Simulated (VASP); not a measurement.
# MoW3Se8 (P-6m2) in VASP: further runs, part 2 of 2

VASP 6.6.1. Earlier steps stand in the parts before.

## (3) Single point, PBE

The input, INCAR:

```
PREC     = Accurate       # precision mode
ENCUT    = 500            # plane-wave cutoff, eV
EDIFF    = 1E-6           # SCF threshold, eV
ISMEAR   = 0              # smearing method
SIGMA    = 0.02           # smearing width, eV
LREAL    = False          # projectors in reciprocal space
LASPH    = True           # aspherical terms in the spheres
NELM     = 120            # most SCF steps
ALGO     = Normal         # electronic algorithm
ISIF     = 2              # what is computed and relaxed
LWAVE    = False          # write WAVECAR
LCHARG   = False          # write CHGCAR
GGA      = PE             # functional
NBANDS   = 64             # bands
GGA_COMPAT= False
```

The input, KPOINTS:

```
regular mesh
0
Gamma
  12 12 1
```

The input, POSCAR:

```
MoW3Se8
1.0
    3.3207126136      0.0000000000      0.0000000000
   -1.6603563068      2.8758214820      0.0000000000
    0.0000000000      0.0000000000     30.4447033405
Mo W Se
1 3 8
Direct
    0.3333333333      0.6666666667      0.5000000000
    0.6666666667      0.3333333333      0.2503038460
    0.6666666667      0.3333333333      0.7496961540
    0.3333333333      0.6666666667      0.0000000000
    0.3333333333      0.6666666667      0.3054267948
    0.3333333333      0.6666666667      0.8048187696
    0.6666666667      0.3333333333      0.0551225890
    0.6666666667      0.3333333333      0.5548116467
    0.3333333333      0.6666666667      0.1951812304
    0.3333333333      0.6666666667      0.6945732052
    0.6666666667      0.3333333333      0.9448774110
    0.6666666667      0.3333333333      0.4451883533
```

Potentials or basis: VASP PAW PBE potentials, release 64 (Mo_sv, W_sv, Se).

Started as:

```console
cat potpaw_PBE.64/Mo_sv/POTCAR potpaw_PBE.64/W_sv/POTCAR potpaw_PBE.64/Se/POTCAR > POTCAR
mpirun -np 1 vasp_std > vasp.out
```

OUTCAR:

```text
PREC = Accurate
   ENCUT = 500
   EDIFF = 1E-6
   ISMEAR = 0
   LREAL = False
   LASPH = True
   NELM = 120
   ISIF = 2
   GGA = PE

 ion  position               nearest neighbor table
   1  0.333  0.667  0.500-   8 2.54  12 2.54   8 2.54  12 2.54   8 2.54  12 2.54
   2  0.667  0.333  0.250-   9 2.55   9 2.55   9 2.55   5 2.55   5 2.55   5 2.55
   3  0.667  0.333  0.750-   6 2.55   6 2.55   6 2.55  10 2.55  10 2.55  10 2.55
   4  0.333  0.667  0.000-   7 2.55  11 2.55   7 2.55  11 2.55   7 2.55  11 2.55
   5  0.333  0.667  0.305-   2 2.55   2 2.55   2 2.55
   6  0.333  0.667  0.805-   3 2.55   3 2.55   3 2.55
   7  0.667  0.333  0.055-   4 2.55   4 2.55   4 2.55
   8  0.667  0.333  0.555-   1 2.54   1 2.54   1 2.54
   9  0.333  0.667  0.195-   2 2.55   2 2.55   2 2.55
  10  0.333  0.667  0.695-   3 2.55   3 2.55   3 2.55
  11  0.667  0.333  0.945-   4 2.55   4 2.55   4 2.55
  12  0.667  0.333  0.445-   1 2.54   1 2.54   1 2.54

  LATTYP: Found a hexagonal cell.
 ALAT       =     3.3207126136
 C/A-ratio  =     9.1681234973

  Lattice vectors:

 A1 = (   3.3207126136,   0.0000000000,   0.0000000000)
 A2 = (  -1.6603563068,   2.8758214820,   0.0000000000)
 A3 = (   0.0000000000,   0.0000000000,  30.4447033405)

Analysis of symmetry for initial positions (statically):
=====================================================================
 Subroutine PRICEL returns:
 Original cell was already a primitive cell.

 Routine SETGRP: Setting up the symmetry group for a
 hexagonal supercell.

 Subroutine GETGRP returns: Found 12 space group operations
 (whereof 12 operations were pure point group operations)
 out of a pool of 24 trial point group operations.

The static configuration has the point symmetry D_3h.

Analysis of symmetry for dynamics (positions and initial velocities):
[... 153 lines left out ...]
   IVDW    =     0    specifies the selected vdW correction
   LEPSILON=     F    determine dielectric tensor
   LRPA    =     F    only Hartree local field effects (RPA)
 non-spin polarized calculation
 Gauss-broadening in eV      SIGMA  =   0.02
  energy-cutoff  :      500.00
  volume of cell :      290.74
 maximum number of plane-waves:      7476
   NGX = 13   NGY = 13   NGZ =111

 number of electron     103.9999995 magnetization

 Free energy of the ion-electron system (eV)
  ---------------------------------------------------
  ext. energy  EPLUGINS =         0.00000000
  ---------------------------------------------------
  free energy    TOTEN  =       -84.87638248 eV

  energy without entropy =      -84.87638248  energy(sigma->0) =      -84.87638248

 E-fermi :   4.3170     XC(G=0):  -9.5106

 val. band max:        4.2272681985   @ k =   0.3333   0.3333   0.0000
 cond. band min:       5.4330604172   @ k =   0.3333   0.3333   0.0000
 fundamental gap:      1.2057922187
 Fermi energy:         4.3170165588

 k-point     1 :       0.0000    0.0000    0.0000
  band No.  band energies     occupation
      1     -69.8693      2.00000
      2     -69.8693      2.00000
      3     -69.8692      2.00000
      4     -56.8542      2.00000
      5     -34.0882      2.00000
      6     -34.0881      2.00000
[... 1262 lines left out ...]
     63       7.6423      0.00000
     64       7.6482      0.00000

------------------------ aborting loop because EDIFF is reached ----------------------------------------

  FORCE on cell =-STRESS in cart. coord.  units (eV):
  Direction    XX          YY          ZZ          XY          YZ          ZX
  --------------------------------------------------------------------------------------
  -------------------------------------------------------------------------------------
  Total        0.3701309      0.3701309      0.5353685      0.0000000      0.0000000     -0.0000000
  in kB        2.0396751      2.0396751      2.9502472      0.0000000      0.0000000     -0.0000000
  external PRESSURE =       2.3431991 kB  Pullay stress =       0.0000000 kB

 VOLUME and BASIS-vectors are now :
 -----------------------------------------------------------------------------
  energy-cutoff  :      500.00
  volume of cell :      290.74
      direct lattice vectors                 reciprocal lattice vectors
     3.320712614  0.000000000  0.000000000     0.301140182  0.173863365  0.000000000
    -1.660356307  2.875821482  0.000000000     0.000000000  0.347726730  0.000000000
     0.000000000  0.000000000 30.444703340     0.000000000  0.000000000  0.032846436

 POSITION                                       TOTAL-FORCE (eV/Angst)
 -----------------------------------------------------------------------------------
     -0.00000      1.91721     15.22235         0.000000     -0.000000      0.000000
      1.66036      0.95861      7.62043        -0.000000      0.000000     -0.000227
      1.66036      0.95861     22.82428        -0.000000      0.000000      0.000227
     -0.00000      1.91721      0.00000         0.000000      0.000000      0.000000
     -0.00000      1.91721      9.29863         0.000000      0.000000      0.045180
     -0.00000      1.91721     24.50247        -0.000000      0.000000      0.044967
      1.66036      0.95861      1.67819        -0.000000      0.000000      0.045036
      1.66036      0.95861     16.89108         0.000000      0.000000      0.034644
     -0.00000      1.91721      5.94223        -0.000000      0.000000     -0.044967
     -0.00000      1.91721     21.14608        -0.000000      0.000000     -0.045180
      1.66036      0.95861     28.76651        -0.000000      0.000000     -0.045036
      1.66036      0.95861     13.55363        -0.000000      0.000000     -0.034644
 -----------------------------------------------------------------------------------
    total drift:                                0.000000     -0.000000      0.000000

  FREE ENERGIE OF THE ION-ELECTRON SYSTEM (eV)
  ---------------------------------------------------
  free  energy   TOTEN  =       -84.8763824769 eV

  energy  without entropy=      -84.8763824769  energy(sigma->0) =      -84.87638248
```

It took 7.4 min on 1 thread of Oxide Virtual Turin-like, shared host; peak memory 0.5 GiB.

What came out:

* Free energy: -84.8764 eV
* Pressure: 0.2 GPa
* Largest force: 0.045 eV/Å
* Band gap on the k mesh: 1.21 eV

Forces on the atoms (eV/Å):
```
Mo   0.000  0.000  0.000
W    0.000  0.000  0.000
W    0.000  0.000  0.000
W    0.000  0.000  0.000
Se   0.000  0.000  0.045
Se   0.000  0.000  0.045
Se   0.000  0.000  0.045
Se   0.000  0.000  0.035
Se   0.000  0.000 -0.045
Se   0.000  0.000 -0.045
Se   0.000  0.000 -0.045
Se   0.000  0.000 -0.035
```

Caveat: spin-orbit coupling is left out, which moves the levels of the heavy elements; this functional lacks dispersion, which binds layers or chains, so the pressure and a relaxed spacing across them are unreliable. A k mesh can miss the band edges.
